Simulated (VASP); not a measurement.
# Li (I4/mmm) in VASP: single point with PBE

Aim: the single point of Li with PBE.

Program: VASP 6.6.1. These are calculated values, not measurements. Logs are shortened: lines on timing, memory, paths and dates and some standing lists are left out, and cuts for length are marked.

## 1. The cell of the first run

Symmetry: I4/mmm, No. 139, tetragonal system. Conventional cell: a = 3.395 Å, b = 3.395 Å, c = 3.605 Å, α = 90.00°, β = 90.00°, γ = 90.00°. Within 4.0 Å of Li (site symmetry 4/mmm) lie 14 Li at 3.00 to 3.60 Å.

## 2. Single point, PBE (strain -0.030 along x and y, +0.030 along z)

File INCAR:

```
  PREC = Accurate
  ENCUT = 520
  EDIFF = 1E-7
  ISMEAR = 0
  SIGMA = 0.15
  LREAL = False
  LASPH = True
  NELM = 60
  ALGO = Fast
  ISIF = 2
  LWAVE = False
  LCHARG = False
  GGA = PE
  NBANDS = 8
```

File KPOINTS:

```
Automatic mesh
0
Gamma
  20 20 20
```

File POSCAR:

```
Li
1.0
   -1.6975000000      1.6975000000      1.8025000000
    1.6975000000     -1.6975000000      1.8025000000
    1.6975000000      1.6975000000     -1.8025000000
Li
1
Direct
    0.0000000000      0.0000000000      0.0000000000
```

Potentials or basis: VASP PAW PBE potentials, release 64 (Li_sv).

Command:

```sh
$ cat potpaw_PBE.64/Li_sv/POTCAR > POTCAR
$ mpirun -np 1 vasp_std > vasp.out
```

OUTCAR:

```text
PREC = Accurate
   ENCUT = 520
   EDIFF = 1E-7
   ISMEAR = 0
   LREAL = False
   LASPH = True
   NELM = 60
   ISIF = 2
   GGA = PE

 ion  position               nearest neighbor table
   1  0.000  0.000  0.000-

  LATTYP: Found a body centered tetragonal cell.
 ALAT       =     3.3950000000
 C/A-ratio  =     1.0618556701

  Lattice vectors:

 A1 = (  -1.6975000000,   1.6975000000,   1.8025000000)
 A2 = (   1.6975000000,  -1.6975000000,   1.8025000000)
 A3 = (   1.6975000000,   1.6975000000,  -1.8025000000)

Analysis of symmetry for initial positions (statically):
=====================================================================
 Subroutine PRICEL returns:
 Original cell was already a primitive cell.

 Routine SETGRP: Setting up the symmetry group for a
 body centered tetragonal supercell.

 Subroutine GETGRP returns: Found 16 space group operations
 (whereof 16 operations were pure point group operations)
 out of a pool of 16 trial point group operations.

The static configuration has the point symmetry D_4h.

Analysis of symmetry for dynamics (positions and initial velocities):
=====================================================================
 Subroutine PRICEL returns:
 Original cell was already a primitive cell.

 Routine SETGRP: Setting up the symmetry group for a
 body centered tetragonal supercell.

 Subroutine GETGRP returns: Found 16 space group operations
 (whereof 16 operations were pure point group operations)
 out of a pool of 16 trial point group operations.

The dynamic configuration has the point symmetry D_4h.

 Subroutine INISYM returns: Found 16 space group operations
 (whereof 16 operations are pure point group operations),
 and found     1 'primitive' translations

----------------------------------------------------------------------------------------

                                     Primitive cell

  volume of cell :      20.7757

  direct lattice vectors                    reciprocal lattice vectors
    -1.697500000  1.697500000  1.802500000     0.000000000  0.294550810  0.277392510
     1.697500000 -1.697500000  1.802500000     0.294550810  0.000000000  0.277392510
     1.697500000  1.697500000 -1.802500000     0.294550810  0.294550810  0.000000000

  length of vectors
     3.002002457  3.002002457  3.002002457     0.404606951  0.404606951  0.416557750

  position of ions in fractional coordinates (direct lattice)
     0.000000000  0.000000000  0.000000000

  ion indices of the primitive-cell ions
   primitive index   ion index
                 1           1

----------------------------------------------------------------------------------------

 KPOINTS: Automatic mesh

Automatic generation of k-mesh.
 Grid dimensions read from file:
 generate k-points for:   20   20   20

 Generating k-lattice:

  Cartesian coordinates                     Fractional coordinates (reciprocal lattice)
     0.000000000  0.014727541  0.013869626     0.050000000  0.000000000 -0.000000000
     0.014727541  0.000000000  0.013869626     0.000000000  0.050000000 -0.000000000
     0.014727541  0.014727541  0.000000000     0.000000000  0.000000000  0.050000000

  Length of vectors
     0.020230348  0.020230348  0.020827888

  Shift w.r.t. Gamma in fractional coordinates (k-lattice)
     0.000000000  0.000000000  0.000000000

 Subroutine IBZKPT returns following result:
 ===========================================

 Found    641 irreducible k-points:

 Following reciprocal coordinates:
            Coordinates               Weight
  0.000000  0.000000  0.000000      1.000000
  0.050000  0.000000  0.000000      8.000000
  0.100000  0.000000 -0.000000      8.000000
  0.150000 -0.000000  0.000000      8.000000
  0.200000  0.000000 -0.000000      8.000000
  0.250000 -0.000000  0.000000      8.000000
[... 16 lines left out ...]
 -0.400000  0.050000  0.000000     16.000000
 -0.350000  0.050000 -0.000000     16.000000
 [... further k-points ...]
   k-points           NKPTS =    641   k-points in BZ     NKDIM =    641   number of bands    NBANDS=      8
   number of dos      NEDOS =    301   number of ions     NIONS =      1
   total plane-waves  NPLWV =  13824
   dimension x,y,z NGX =    24 NGY =   24 NGZ =   24
   dimension x,y,z NGXF=    48 NGYF=   48 NGZF=   48
   ions per type =               1
   NGX,Y,Z   is equivalent  to a cutoff of  13.29, 13.29, 13.29 a.u.
   NGXF,Y,Z  is equivalent  to a cutoff of  26.58, 26.58, 26.58 a.u.
 SYSTEM =  unknown system
   PREC   = accura    normal or accurate (medium, high low for compatibility)
   ISTART =      0    job   : 0-new  1-cont  2-samecut
   ICHARG =      2    charge: 1-file 2-atom 10-const
   ISPIN  =      1    spin polarized calculation?
   LNONCOLLINEAR =      F non collinear calculations
   LSORBIT =      F    spin-orbit coupling
   LASPH  =      T    aspherical Exc in radial PAW
   ENCUT  =  520.0 eV  38.22 Ry    6.18 a.u.   5.58  5.58  5.58*2*pi/ulx,y,z
   NELM   =     60;   NELMIN=  2; NELMDL= -5     # of ELM steps
   EDIFF  = 0.1E-06   stopping-criterion for ELM
   LREAL  =      F    real-space projection
   EDIFFG = 0.1E-05   stopping-criterion for IOM
   NSW    =      0    number of steps for IOM
   IBRION =     -1    ionic relax: 0-MD 1-quasi-New 2-CG
   NFREE  =      0    steps in history (QN), initial steepest desc. (CG)
   ISIF   =      2    stress and relaxation
   ISYM   =      2    0-nonsym 1-usesym 2-fastsym
   POTIM  = 0.5000    time-step for ionic-motion
   TEBEG  =    0.0;   TEEND  =   0.0 temperature during run
   PSTRESS=    0.0 pullay stress
   NELECT =       3.0000    total number of electrons
   NUPDOWN=      -1.0000    fix difference up-down
   EMIN   =  10.00;   EMAX   =-10.00  energy-range for DOS
   EFERMI =   0.00;   METHOD = LEGACY
   ISMEAR =     0;   SIGMA  =   0.15  broadening in eV -4-tet -1-fermi 0-gaus
   EFERMI_NEDOS =   21; number of points for ismear=-14 and -15
   IALGO  =     68    algorithm
   IMIX   =      4    mixing-type and parameters
     AMIX     =   0.40;   BMIX     =  1.00
     AMIX_MAG =   1.60;   BMIX_MAG =  1.00
  volume/ion in A,a.u.               =      20.78       140.20
  Fermi-wavevector in a.u.,A,eV,Ry     =   0.858876  1.623040 10.036575  0.737667
  Thomas-Fermi vector in A             =   1.976146
   LORBIT       =      0    0 simple, 1 ext, 2 COOP (PROOUT), +10 PAW based schemes
   GGA     = PE    functional components
   LHFCALC =     F    Hartree Fock is set to
   AEXX    =    0.0000 exact exchange contribution
   IVDW    =     0    specifies the selected vdW correction
   LEPSILON=     F    determine dielectric tensor
   LRPA    =     F    only Hartree local field effects (RPA)
 non-spin polarized calculation
 RMM-DIIS sequential band-by-band and
 Gauss-broadening in eV      SIGMA  =   0.15
  energy-cutoff  :      520.00
  volume of cell :       20.78
 maximum number of plane-waves:       576
   NGX = 11   NGY = 11   NGZ = 11

 number of electron       2.9999997 magnetization

 Free energy of the ion-electron system (eV)
  ---------------------------------------------------
  ext. energy  EPLUGINS =         0.00000000
  ---------------------------------------------------
  free energy    TOTEN  =        -1.90717581 eV

  energy without entropy =       -1.90209554  energy(sigma->0) =       -1.90463568

 E-fermi :   0.5661     XC(G=0):  -6.9845

 val. band max:        0.5532562823   @ k =  -0.2000  -0.4000   0.2000
 cond. band min:       0.5662743501   @ k =  -0.4000   0.4000   0.1500
 fundamental gap:      0.0130180677
 Fermi energy:         0.5660617038

 k-point     1 :       0.0000    0.0000    0.0000
  band No.  band energies     occupation
      1     -46.0150      2.00000
      2      -2.9705      2.00000
      3      14.7276      0.00000
      4      14.9545      0.00000
      5      14.9545      0.00000
      6      19.2034      0.00000
      7      19.2034      0.00000
      8      20.0189      0.00000

 k-point     2 :       0.0500    0.0000    0.0000
  band No.  band energies     occupation
      1     -46.0146      2.00000
      2      -2.9247      2.00000
      3      14.4432      0.00000
      4      14.7272      0.00000
      5      14.8013      0.00000
      6      18.6158      0.00000
      7      19.0604      0.00000
      8      19.7164      0.00000

 k-point     3 :       0.1000    0.0000   -0.0000
  band No.  band energies     occupation
      1     -46.0134      2.00000
      2      -2.7865      2.00000
      3      13.4153      0.00000
      4      14.1903      0.00000
      5      14.5960      0.00000
      6      17.8663      0.00000
      7      18.2896      0.00000
      8      19.6070      0.00000

 k-point     4 :       0.1500   -0.0000    0.0000
  band No.  band energies     occupation
      1     -46.0115      2.00000
      2      -2.5563      2.00000
      3      11.9727      0.00000
      4      13.5533      0.00000
      5      14.3133      0.00000
      6      17.4161      0.00000
      7      17.4755      0.00000
      8      19.2981      0.00000

 k-point     5 :       0.2000    0.0000   -0.0000
  band No.  band energies     occupation
      1     -46.0090      2.00000
      2      -2.2340      2.00000
      3      10.4126      0.00000
      4      12.9299      0.00000
      5      13.9685      0.00000
      6      16.6248      0.00000
      7      17.2873      0.00000
      8      19.2888      0.00000
[... 177 lines left out ...]
 k-point    22 :      -0.4500    0.0500   -0.0000
  band No.  band energies     occupation
      1     -45.9985      2.00000
      2       0.2385      1.99799
      3       4.4088      0.00000
      4      10.9831      0.00000
      5      12.1392      0.00000
      6      15.1963      0.00000
      7      17.4675      0.00000
      8      21.1424      0.00000

 k-point    23 :      -0.4000    0.0500    0.0000
  band No.  band energies     occupation
      1     -46.0000      2.00000
      2      -0.3804      2.00000
      3       5.4617      0.00000
      4      11.2231      0.00000
      5      12.3218      0.00000
      6      15.3997      0.00000
      7      17.3094      0.00000
      8      20.6283      0.00000

 k-point    24 :      -0.3500    0.0500   -0.0000
  band No.  band energies     occupation
      1     -46.0022      2.00000
      2      -0.9877      2.00000
      3       6.7164      0.00000
      4      11.5644      0.00000
      5      12.5972      0.00000
      6      15.7020      0.00000
      7      17.1800      0.00000
      8      20.1080      0.00000

 [... further k-points ...]
[... 5 lines left out ...]
  --------------------------------------------------------------------------------------
  -------------------------------------------------------------------------------------
  Total       -0.0537144     -0.0537144     -0.0509797      0.0000000      0.0000000      0.0000000
  in kB       -4.1423436     -4.1423436     -3.9314562      0.0000000      0.0000000      0.0000000
  external PRESSURE =      -4.0720478 kB  Pullay stress =       0.0000000 kB

 VOLUME and BASIS-vectors are now :
 -----------------------------------------------------------------------------
  energy-cutoff  :      520.00
  volume of cell :       20.78
      direct lattice vectors                 reciprocal lattice vectors
    -1.697500000  1.697500000  1.802500000     0.000000000  0.294550810  0.277392510
     1.697500000 -1.697500000  1.802500000     0.294550810  0.000000000  0.277392510
     1.697500000  1.697500000 -1.802500000     0.294550810  0.294550810  0.000000000

 POSITION                                       TOTAL-FORCE (eV/Angst)
 -----------------------------------------------------------------------------------
      0.00000      0.00000      0.00000        -0.000000      0.000000      0.000000
 -----------------------------------------------------------------------------------
    total drift:                               -0.000000      0.000000      0.000000

  FREE ENERGIE OF THE ION-ELECTRON SYSTEM (eV)
  ---------------------------------------------------
  free  energy   TOTEN  =        -1.9071758085 eV

  energy  without entropy=       -1.9020955447  energy(sigma->0) =       -1.90463568
```

Wall time 37 s (1 thread of Intel Xeon 6975P-C (Granite Rapids), shared host); peak memory 0.19 GiB.

Results:

| Property | Result |
| --- | --- |
| Free energy | -1.9072 eV |
| Band gap on the k mesh | zero (an odd number of electrons rules out a gap without spin polarisation) |

Caveat: the cell differs from its parent crystal (strain -0.030 along x and y, +0.030 along z); the cutoff is under 1.25 times the usual one of these potentials, so pressure, stress and relaxed cells hold a basis-set (Pulay) error.
